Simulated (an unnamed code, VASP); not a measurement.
**Cross-check of TiO2 (Anatase) between VASP and the unnamed code**

One calculation is typed for both programs; each brings its own data sets and cutoff. How far apart do they land?

Main program and level: unnamed code; plane waves, with VASP 6.6.1 beside it; band structure at r2SCAN, band structure at LDA, DFT+U and band structure at r2SCAN, DFT+U.

### Step 1. Starting point

It takes space group I4_1/amd (No. 141, tetragonal). Conventional cell: a = 3.784 Å, b = 3.784 Å, c = 9.515 Å, α = 90.00°, β = 90.00°, γ = 90.00°. Nearest to Ti lie 6 O at 1.93 to 1.97 Å. Nearest to O lie 3 Ti at 1.93 to 1.97 Å. Farther neighbours and most contacts between anions are not listed.

### Step 2. VASP: band structure, r2SCAN

Levels along a path test the potential and the projectors away from the mesh points.

Lines of VASP's logs that name or quote its potential files are left out.

The input, INCAR:

```
SYSTEM = TiO2
PREC = Accurate
ENCUT = 460
EDIFF = 1E-06
NELM = 100
ISMEAR = 0
SIGMA = 0.03
LREAL = .FALSE.
ALGO = Normal
METAGGA = R2SCAN
LASPH = .TRUE.
NBANDS = 40
LORBIT = 11
LWAVE = .FALSE.
LCHARG = .FALSE.
KPAR = 8
```

The input, POSCAR:

```
TiO2
1.0
   -1.8921000000      1.8921000000      4.7573000000
    1.8921000000     -1.8921000000      4.7573000000
    1.8921000000      1.8921000000     -4.7573000000
Ti O
2 4
Direct
    0.7500000000      0.2500000000      0.5000000000
    0.0000000000      0.0000000000      0.0000000000
    0.7924867405      0.7924867405      0.0000000000
    0.5424867405      0.0424867405      0.5000000000
    0.9575132595      0.4575132595      0.5000000000
    0.2075132595      0.2075132595      0.0000000000
```

The input, KPOINTS:

```
Automatic mesh
0
Gamma
8 8 8
0 0 0
```

The input, KPOINTS_OPT:

```
Line mode
8
Line-mode
Reciprocal
  0.00000000   0.00000000   0.00000000 GAMMA
  0.00000000   0.00000000   0.50000000 X

  0.00000000   0.00000000   0.50000000 X
 -0.07909283   0.07909283   0.50000000 Y

 -0.07909283   0.07909283   0.50000000 Y
 -0.28954641   0.28954641   0.28954641 S

 -0.28954641   0.28954641   0.28954641 S
  0.00000000   0.00000000   0.00000000 GAMMA

  0.00000000   0.00000000   0.00000000 GAMMA
  0.50000000   0.50000000  -0.50000000 Z

  0.50000000   0.50000000  -0.50000000 Z
  0.28954641   0.71045359  -0.28954641 S1

  0.28954641   0.71045359  -0.28954641 S1
  0.00000000   0.50000000   0.00000000 N

  0.00000000   0.50000000   0.00000000 N
  0.25000000   0.25000000   0.25000000 P

  0.25000000   0.25000000   0.25000000 P
  0.50000000   0.50000000  -0.07909283 Y1

  0.50000000   0.50000000  -0.07909283 Y1
  0.50000000   0.50000000  -0.50000000 Z

  0.00000000   0.00000000   0.50000000 X
  0.25000000   0.25000000   0.25000000 P
```

PAW data sets: Ti_sv and O (PBE family, release 64).

Run with:

```bash
$ mpirun -np 8 vasp_std
```

Numbers of over 12 decimals in the logs are rounded to 6 here.

The program printed:

```text
[banner, memory and clock lines left out]
running    8 mpi-ranks, on    1 nodes
 distrk:  each k-point on    1 cores,    8 groups
 distr:  one band on    1 cores,    1 groups

 POSCAR found type information on POSCAR TiO
 POSCAR found :  2 types and       6 ions
|                                                                             |
|           W    W    AA    RRRRR   N    N  II  N    N   GGGG   !!!           |
|           W    W   A  A   R    R  NN   N  II  NN   N  G    G  !!!           |
|           W    W  A    A  R    R  N N  N  II  N N  N  G       !!!           |
|           W WW W  AAAAAA  RRRRR   N  N N  II  N  N N  G  GGG   !            |
|           WW  WW  A    A  R   R   N   NN  II  N   NN  G    G                |
|           W    W  A    A  R    R  N    N  II  N    N   GGGG   !!!           |
|                                                                             |
|     For optimal performance we recommend to set                             |
|       NCORE = 2 up to number-of-cores-per-socket                            |
|     NCORE specifies how many cores store one orbital (NPAR=cpu/NCORE).      |
|     This setting can greatly improve the performance of VASP for DFT.       |
|     The default, NCORE=1 might be grossly inefficient on modern             |
|     multi-core architectures or massively parallel machines. Do your        |
|     Unfortunately you need to use the default for GW and RPA                |
|     calculations (for HF NCORE is supported but not extensively tested      |
|     yet).                                                                   |
|                                                                             |

|                                                                             |
|               ----> ADVICE to this user running VASP <----                  |
|                                                                             |
|     You enforced a specific xc type in the INCAR file but a different       |
|     [... a line on the potential file left out ...]
|     I HOPE YOU KNOW WHAT YOU ARE DOING!                                     |
|                                                                             |

 LDA part: xc-table for (None), standard interpolation
 POSCAR, INCAR and KPOINTS ok, starting setup
 FFT: planning ... GRIDC
 FFT: planning ... GRID_SOFT
 FFT: planning ... GRID
 WAVECAR not read
 entering main loop
       N       E                     dE             d eps       ncg     rms          rms(c)
DAV:   1     0.593276427696E+03    0.59328E+03   -0.21715E+04  4720   0.131E+03
DAV:   2    -0.174924698346E+02   -0.61077E+03   -0.55609E+03  4976   0.428E+02
DAV:   3    -0.969194225297E+02   -0.79427E+02   -0.77987E+02  6296   0.156E+02
DAV:   4    -0.101735054381E+03   -0.48156E+01   -0.47890E+01  7024   0.334E+01
DAV:   5    -0.101870121252E+03   -0.13507E+00   -0.13505E+00  5768   0.457E+00    0.325E+01
DAV:   6    -0.690082047862E+02    0.32862E+02   -0.28390E+01  5776   0.765E+01    0.695E+00
DAV:   7    -0.697664016434E+02   -0.75820E+00   -0.43328E+00  5616   0.140E+01    0.730E+00
DAV:   8    -0.697937171718E+02   -0.27316E-01   -0.16339E-01  6408   0.325E+00    0.369E+00
DAV:   9    -0.698735787890E+02   -0.79862E-01   -0.23892E-01  5784   0.320E+00    0.140E+00
DAV:  10    -0.698642308366E+02    0.93480E-02   -0.58576E-02  5408   0.145E+00    0.460E-01
DAV:  11    -0.698636232928E+02    0.60754E-03   -0.35804E-03  5904   0.845E-01    0.241E-01
DAV:  12    -0.698632839293E+02    0.33936E-03   -0.98109E-04  5448   0.365E-01    0.134E-01
DAV:  13    -0.698631862586E+02    0.97671E-04   -0.56064E-04  5672   0.167E-01    0.204E-02
DAV:  14    -0.698631947530E+02   -0.84944E-05   -0.29583E-05  6168   0.503E-02    0.272E-02
DAV:  15    -0.698631881854E+02    0.65676E-05   -0.76685E-06  6088   0.405E-02    0.548E-03
DAV:  16    -0.698631891266E+02   -0.94117E-06   -0.14527E-06  4552   0.949E-03
   1 F= -.69863189E+02 E0= -.69863189E+02  d E =-.498362E-18
 Start KPOINTS_OPT (optional k-point list driver)
k-point batch [1-59\88]
       N       E                     dE             ncg
DAV:   1    -0.301398681788E+04   -0.66147E+05     4720
DAV:   2    -0.363991667389E+05   -0.33385E+05     4936
DAV:   3    -0.405827666881E+05   -0.41836E+04     6184
DAV:   4    -0.408703172471E+05   -0.28755E+03     6944
DAV:   5    -0.408806582472E+05   -0.10341E+02     5608
DAV:   6    -0.408808992766E+05   -0.24103E+00     6344
DAV:   7    -0.408809044599E+05   -0.51833E-02     5688
DAV:   8    -0.408809045528E+05   -0.92880E-04     5352
DAV:   9    -0.408809045553E+05   -0.24791E-05     3584
DAV:  10    -0.408809045555E+05   -0.19669E-06     3648
k-point batch [60-88\88]
       N       E                     dE             ncg
DAV:   1     0.246481208615E+05   -0.46344E+05     2320
DAV:   2     0.816644016232E+04   -0.16482E+05     2408
DAV:   3     0.610459269589E+04   -0.20618E+04     3144
DAV:   4     0.596467649031E+04   -0.13992E+03     3288
DAV:   5     0.595978361072E+04   -0.48929E+01     2896
DAV:   6     0.595970917824E+04   -0.74432E-01     3072
DAV:   7     0.595970797775E+04   -0.12005E-02     2848
DAV:   8     0.595970794858E+04   -0.29173E-04     2472
DAV:   9     0.595970794753E+04   -0.10490E-05     1776
DAV:  10     0.595970794745E+04   -0.84079E-07     1728
```

Parts of OUTCAR (step 2):

```text
ion  position               nearest neighbor table
   1  0.750  0.250  0.500-   3 1.93   6 1.93   3 1.93   6 1.93   5 1.97   4 1.97
   2  0.000  0.000  0.000-   4 1.93   5 1.93   4 1.93   5 1.93   3 1.97   6 1.97
   3  0.792  0.792  0.000-   1 1.93   1 1.93   2 1.97
   4  0.542  0.042  0.500-   2 1.93   2 1.93   1 1.97
   5  0.958  0.458  0.500-   2 1.93   2 1.93   1 1.97
   6  0.208  0.208  0.000-   1 1.93   1 1.93   2 1.97

  LATTYP: Found a body centered tetragonal cell.
 ALAT       =     3.7842000000
 C/A-ratio  =     2.5142962846

 Subroutine GETGRP returns: Found 16 space group operations
 (whereof  8 operations were pure point group operations)

The static configuration has the point symmetry D_2d.
 The point group associated with its full space group is D_4h.

 Found     59 irreducible k-points:

   k-points           NKPTS =     59   k-points in BZ     NKDIM =     59   number of bands    NBANDS=     40

   dimension x,y,z NGX =    40 NGY =   40 NGZ =   40
   dimension x,y,z NGXF=    80 NGYF=   80 NGZF=   80

   ENCUT  =  460.0 eV  33.81 Ry    5.81 a.u.   9.55  9.55  9.55*2*pi/ulx,y,z

   NELECT =      48.0000    total number of electrons

 k-points in reciprocal lattice and weights: Automatic mesh
   0.00000000  0.00000000  0.00000000       0.002
   0.12500000  0.00000000  0.00000000       0.016
   0.25000000  0.00000000  0.00000000       0.016
   0.37500000  0.00000000 -0.00000000       0.016
   0.50000000  0.00000000  0.00000000       0.008
   0.12500000  0.12500000  0.00000000       0.016
   0.25000000  0.12500000 -0.00000000       0.031
   0.37500000  0.12500000  0.00000000       0.031
   0.50000000  0.12500000 -0.00000000       0.031
[...]
-0.37500000 -0.37500000  0.37500000       0.004
   0.50000000  0.50000000  0.50000000       0.002

 average (electrostatic) potential at core
       1 -81.7971       2 -81.7971       3 -74.0381       4 -74.0381       5 -74.0381
       6 -74.0381

 E-fermi :   3.1733

 k-point     1 :       0.0000    0.0000    0.0000
  band No.  band energies     occupation
    ...
     20       2.2288      2.00000
     21       2.2723      2.00000
     22       2.2723      2.00000
     23       2.5615      2.00000
     24       2.5615      2.00000
     25       5.5882      0.00000
     26       6.3349      0.00000
     27       7.5024      0.00000
     28       7.5024      0.00000
     29       7.5160      0.00000
    ...

 k-point     2 :       0.1250    0.0000    0.0000
  band No.  band energies     occupation
    ...
     20       1.9037      2.00000
     21       2.1686      2.00000
     22       2.2394      2.00000
     23       2.3695      2.00000
     24       2.5741      2.00000
     25       5.9222      0.00000
     26       6.3951      0.00000
     27       7.0862      0.00000
     28       7.2543      0.00000
     29       7.4555      0.00000
    ...

 k-point     3 :       0.2500    0.0000    0.0000
  band No.  band energies     occupation
    ...
     20       1.3196      2.00000
     21       1.7077      2.00000
     22       2.2199      2.00000
     23       2.2546      2.00000
     24       2.5018      2.00000
     25       6.4369      0.00000
     26       6.6927      0.00000
     27       6.7928      0.00000
     28       7.0793      0.00000
     29       7.3927      0.00000
    ...

  Total        0.2408940      0.2408940      1.0284189      0.0000000      0.0000000      0.0000000
  in kB        5.6653644      5.6653644     24.1864390      0.0000000      0.0000000      0.0000000
  external PRESSURE =      11.8390559 kB  Pullay stress =       0.0000000 kB

  energy-cutoff  :      460.00
  volume of cell :       68.13
      direct lattice vectors                 reciprocal lattice vectors
    -1.892100000  1.892100000  4.757300000     0.000000000  0.264256646  0.105101633
     1.892100000 -1.892100000  4.757300000     0.264256646  0.000000000  0.105101633
     1.892100000  1.892100000 -4.757300000     0.264256646  0.264256646  0.000000000

 POSITION                                       TOTAL-FORCE (eV/Angst)
 -----------------------------------------------------------------------------------
      0.00000      1.89210      2.37865         0.000000      0.000000     -0.000000
      0.00000      0.00000      0.00000         0.000000      0.000000     -0.000000
      0.00000      0.00000      7.54019        -0.000000     -0.000000     -0.129508
      0.00000      1.89210      0.40424        -0.000000     -0.000000     -0.129508
     -0.00000      1.89210      4.35306        -0.000000     -0.000000      0.129508
      0.00000      0.00000      1.97441         0.000000      0.000000      0.129508
 -----------------------------------------------------------------------------------
    total drift:                                0.000000      0.000000     -0.000000

  FREE ENERGIE OF THE ION-ELECTRON SYSTEM (eV)
  ---------------------------------------------------
  free  energy   TOTEN  =       -69.8631891266 eV

  energy  without entropy=      -69.8631891266  energy(sigma->0) =      -69.86318913

 total charge
# of ion       s       p       d       tot
------------------------------------------
    1        2.221   6.302   1.683  10.207
    2        2.221   6.302   1.683  10.207
    3        1.585   3.538   0.000   5.123
    4        1.585   3.538   0.000   5.123
    5        1.585   3.538   0.000   5.123
    6        1.585   3.538   0.000   5.123
--------------------------------------------------
tot         10.782  26.757   3.366  40.906

[... 3 further parts left out ...]
```

This run has no spin polarisation, although Ti can carry a moment.

### Step 3. The unnamed code: band structure, r2SCAN

The unnamed code runs on its default PAW (the set named soft_2) files.

The same cell, functional, mesh and smearing now go to the unnamed code, which takes its cutoff from its data sets.

The input, input.yaml:

```yaml
crystal:
  lattice:
    - [-1.8921, 1.8921, 4.7573]
    - [1.8921, -1.8921, 4.7573]
    - [1.8921, 1.8921, -4.7573]
  atoms:
    - { symbol: Ti, position: [0.75, 0.25, 0.5] }
    - { symbol: Ti, position: [0.0, 0.0, 0.0] }
    - { symbol: O, position: [0.7924867405, 0.7924867405, 0.0] }
    - { symbol: O, position: [0.5424867405, 0.0424867405, 0.5] }
    - { symbol: O, position: [0.9575132595, 0.4575132595, 0.5] }
    - { symbol: O, position: [0.2075132595, 0.2075132595, 0.0] }
hamiltonian:
  xc: r2scan
  pseudopotentials: { kind: paw }
kpoints:
  mp_grid: { grid: [8, 8, 8] }
  band_path:
    path:
      - [0.0, 0.0, 0.0]
      - [0.0, 0.0, 0.21429]
      - [0.0, 0.0, 0.42857]
      - [-0.0113, 0.0113, 0.5]
      - [-0.0452, 0.0452, 0.5]
      - [-0.07909, 0.07909, 0.5]
      - [-0.13922, 0.13922, 0.43987]
      - [-0.22942, 0.22942, 0.34968]
      - [-0.28955, 0.28955, 0.28955]
      - [-0.16546, 0.16546, 0.16546]
      - [-0.04136, 0.04136, 0.04136]
      - [0.07143, 0.07143, -0.07143]
      - [0.28571, 0.28571, -0.28571]
      - [0.5, 0.5, -0.5]
      - [0.43987, 0.56013, -0.43987]
      - [0.34968, 0.65032, -0.34968]
      - [0.28955, 0.71045, -0.28955]
      - [0.16546, 0.62026, -0.16546]
      - [0.04136, 0.53006, -0.04136]
      - [0.03571, 0.46429, 0.03571]
      - [0.14286, 0.35714, 0.14286]
      - [0.25, 0.25, 0.25]
      - [0.32143, 0.32143, 0.15597]
      - [0.42857, 0.42857, 0.01493]
      - [0.5, 0.5, -0.07909]
      - [0.5, 0.5, -0.25948]
      - [0.5, 0.5, -0.43987]
      - [0.03571, 0.03571, 0.46429]
      - [0.14286, 0.14286, 0.35714]
      - [0.25, 0.25, 0.25]
    npoints: 1
scf:
  occupations: { method: gaussian, width: 0.03 }
  n_extra_bands: 9
output:
  forces: true
  stress: true
  eigenvalues: true
  write_density: true
  write_potential: true
  elf: true
  volumetric_format: npy
```

Run with:

```bash
$ dft run input.yaml --threads 4 --pin off --max-ram 9216MiB --backend cpu --events-out ev --progress --plain --runs-dir out
```

The program printed:

```text
scf.n_extra_bands = 9 over 24 filled bands (N_el = 48.0): the run solves 33 bands
Engine: dft, aarch64-unknown-linux-gnu
Pseudopotentials: kind: paw
Pseudopotential: Ti, paw, valence charge 12, recommended cutoff 500 eV (meta_gga), Ti.paw
Pseudopotential: O, paw, valence charge 6, recommended cutoff 500 eV (meta_gga), O.paw
Functional definition: r2SCAN
  parameter k0 = 0.174
  parameter k1 = 0.065
  parameter a1 = 4.9479
  exchange = r2scan_x(k0 = k0, k1 = k1, a1 = a1)
  correlation = r2scan_c
Crystal: 6 atoms, lattice volume = 68.125 Å³
Basis set: ecut = 500 eV, 1693 PW (Γ), exchange–correlation on 160×160×160 points (64 copies of the dense FFT grid, shifted against one another)
Bands: 33, of which v1, the nominal top of the filled ones, is band 24 counted from 1 (23 counted from 0)
Symmetry: 16 space group operations
Space group: I41/amd (ITA 141), of the structure as read, at distance tolerance 4.1e-5 Å
k-points: 59 of 512
Non-local potential: Ti, projectors of the file, l = 0: 3, l = 1: 2, l = 2: 3, l = 3: 1
Non-local potential: O, projectors of the file, l = 0: 2, l = 1: 2, l = 2: 1
PAW form: soft (Blöchl's): semilocal exchange-correlation on the pseudo side does not see the compensation charge
PAW frozen core: Ti, regenerated for the run's functional (the file was generated under x = pbe(κ = 0.804, μ = 0.219515), c = pbe(β = 0.066725))
PAW frozen core: O, regenerated for the run's functional (the file was generated under x = pbe(κ = 0.804, μ = 0.219515), c = pbe(β = 0.066725))
PAW one-centre angular grid: Ti, 590 points (default); XC on 160 Gauss nodes
PAW one-centre angular grid: O, 302 points (default); XC on 160 Gauss nodes
Initial density: superposition of atomic densities (neutral atoms: chi_scale 0, normalization atom), corrected by the library's trained network
Initial wavefunctions: pseudopotential atomic-orbital guess
Functional: x = r2scan, c = r2scan; τ floored in thin density (d = 2e-4 eV/Å³)
SCF iter   1: F=—  HF=-7292.636165 eV  |F-HF|=—  |Δ(HF+E_count)|=         —  Δρ=2.70e-2  dr2=5.79e-1  dr2_τ=3.99e-1  ethr=1.77e-3  ⟨swp⟩=6.2  Hψ=8214  notcnv=0  defer=7
preconditioner: auto → none  [insulator: Δε(μ)=3.086 eV  Ē_g=11.663 eV  σ=0.030 eV  W_gap=1.00  n_scr=14 (ndim 8)  ℏωp=25.4 eV  f_vac=0.103  D(μ)=0.00/eV (n_scr^D=0)  ε∞_Penn≈5.8]
SCF iter   2: F=—  HF=-7292.820128 eV  |F-HF|=—  |Δ(HF+E_count)|=   1.84e-1  Δρ=3.62e-2  dr2=8.41e-1  dr2_τ=1.01e-1  ethr=1.21e-3  ⟨swp⟩=3.0  Hψ=4296  notcnv=0  defer=178
SCF iter   3: F=—  HF=-7292.659159 eV  |F-HF|=—  |Δ(HF+E_count)|=   1.61e-1  Δρ=6.45e-3  dr2=1.13e-2  dr2_τ=1.32e-3  ethr=1.21e-3  ⟨swp⟩=2.0  Hψ=2827  notcnv=0  defer=178
SCF iter   4: F=—  HF=-7292.660996 eV  |F-HF|=—  |Δ(HF+E_count)|=   1.84e-3  Δρ=1.70e-3  dr2=2.33e-3  dr2_τ=2.05e-4  ethr=2.36e-5  ⟨swp⟩=2.1  Hψ=3037  notcnv=0  defer=178
SCF iter   5: F=—  HF=-7292.660588 eV  |F-HF|=—  |Δ(HF+E_count)|=   4.08e-4  Δρ=2.53e-4  dr2=1.11e-5  dr2_τ=3.76e-6  ethr=4.86e-6  ⟨swp⟩=2.0  Hψ=2832  notcnv=0  defer=178
SCF iter   6: F=—  HF=-7292.660607 eV  |F-HF|=—  |Δ(HF+E_count)|=   1.88e-5  Δρ=5.59e-5  dr2=1.53e-6  dr2_τ=1.51e-7  ethr=2.32e-8  ⟨swp⟩=2.2  Hψ=3222  notcnv=0  defer=178
SCF iter   7: F=—  HF=-7292.660607 eV  |F-HF|=—  |Δ(HF+E_count)|=   4.85e-8  Δρ=2.12e-5  dr2=4.17e-7  dr2_τ=1.12e-8  ethr=3.19e-9  ⟨swp⟩=1.7  Hψ=2774  notcnv=0  defer=178
SCF iter   8: F=-7292.660607 eV  HF=-7292.660607 eV  |F-HF|=2.82e-11  |Δ(HF+E_count)|=   7.25e-8  Δρ=8.65e-7  dr2=2.04e-10  dr2_τ=7.70e-11  ethr=2.08e-10  ⟨swp⟩=11.6  Hψ=12551  notcnv=0
SCF 1 converged in 8 iterations: F = -7292.660607 eV  dr2 = 2.04e-10
  greatest PAW one-centre occupation: 1.000 electrons in one spin orbital (limit 2), on the Ti atom at site 1 (counted from 0), in its partial waves of l = 0
NSCF: frozen V_eff on 30 k-points
SCF converged after 8 iterations
Free energy (F): -7292.660607 eV
Harris-Foulkes:  -7292.660607 eV  (|F-HF|=2.82e-11)
Internal energy: -7292.660607 eV  (E = F + TS)
E sigma→0 (E₀):  -7292.660607 eV
Fermi energy:    8.195569 eV
--- Per-component energies (eV) ---
  E_band       = -505.769722
  E_kinetic    = 1252.298036
  E_local      = -3568.096978  (includes V_loc(G=0)·N_el)
  E_nonlocal   = 191.986159
  E_hartree    = 1382.069654
  E_xc         = -482.856139
  E_vxc        = -693.509546  (∫ρ·V_xc dr)
  E_paw        = -2747.708616  (= ΣΔE_a)
  E_vpaw       = -498.450168  (= ΣTr[D̂ρ^β])
  E_aug_tail   = 0.004659  (compensation charges beyond the density's cutoff)
  E_vtau       = 45.858978  (kinetic-family band-sum trace: ∫τ·v_τ [+ j·A + Jᵃ·Aᵃ] dr)
  E_ewald      = -3319.722704
  E_core_change = -0.634678  (= ΣΔE_core)
  E_smearing   = -0.000000  (= −TS)
  E_closure    = -0.000000  (closes the sum)
  Σ components = -7292.660607   (vs F -7292.660607, Δ=0.00e0)
--- Forces (eV/Å), atoms counted from 1 ---
  atom   1  Ti     0.00000000     0.00000000     0.00000000
  atom   2  Ti    -0.00000000     0.00000000    -0.00000000
  atom   3  O      0.00000000     0.00000000    -0.10161237
  atom   4  O     -0.00000000    -0.00000000    -0.10161237
  atom   5  O     -0.00000000     0.00000000     0.10161237
  atom   6  O      0.00000000     0.00000000     0.10161237
  max |Σ_I F_I| component: 2.78e-17 eV/Å
--- Stress (GPa, compression-positive) ---
        0.211695      -0.000000       0.000000
       -0.000000       0.211695      -0.000000
        0.000000      -0.000000       2.127047
  P = ⅓ Tr σ = 0.8501 GPa (8.501 kbar)
--- Band table (eV; the first three rows and the last of 59) ---
  k-point 0: bands = [... 20 lower, 6.1974, 6.1974, 6.4757, 6.4757, 9.4784, 10.2188, 11.3987, 11.3987, ... 5 higher]
  k-point 1: bands = [... 20 lower, 5.8545, 5.8573, 6.2194, 6.6412, 10.0695, 10.3008, 10.8120, 11.1394, ... 5 higher]
  k-point 2: bands = [... 20 lower, 5.0553, 5.9671, 6.3438, 6.7053, 10.3402, 10.4826, 10.8831, 11.0993, ... 5 higher]
  k-point 58: bands = [... 20 lower, 5.6775, 5.6775, 6.8364, 6.8364, 9.8361, 9.8361, 11.1573, 11.1573, ... 5 higher]
```

The job ended after 11 s (4 threads of Arm Neoverse V1, shared host; peak memory 0.71 GiB).

(Part 1 of 3 ends here.)

[Lines on the potential files, build, host, timing and source positions are cut from VASP's logs without a mark.]

[Logs are printed without paths, hosts, clocks, repeated set-up lines and the standing remarks that a program may print on its own settings, such as how far it seeks lower states.]

[Hosts, paths, dates, database ids (printed as entryN), source tags and the programs' standing remarks are cut or masked in the printed files.]
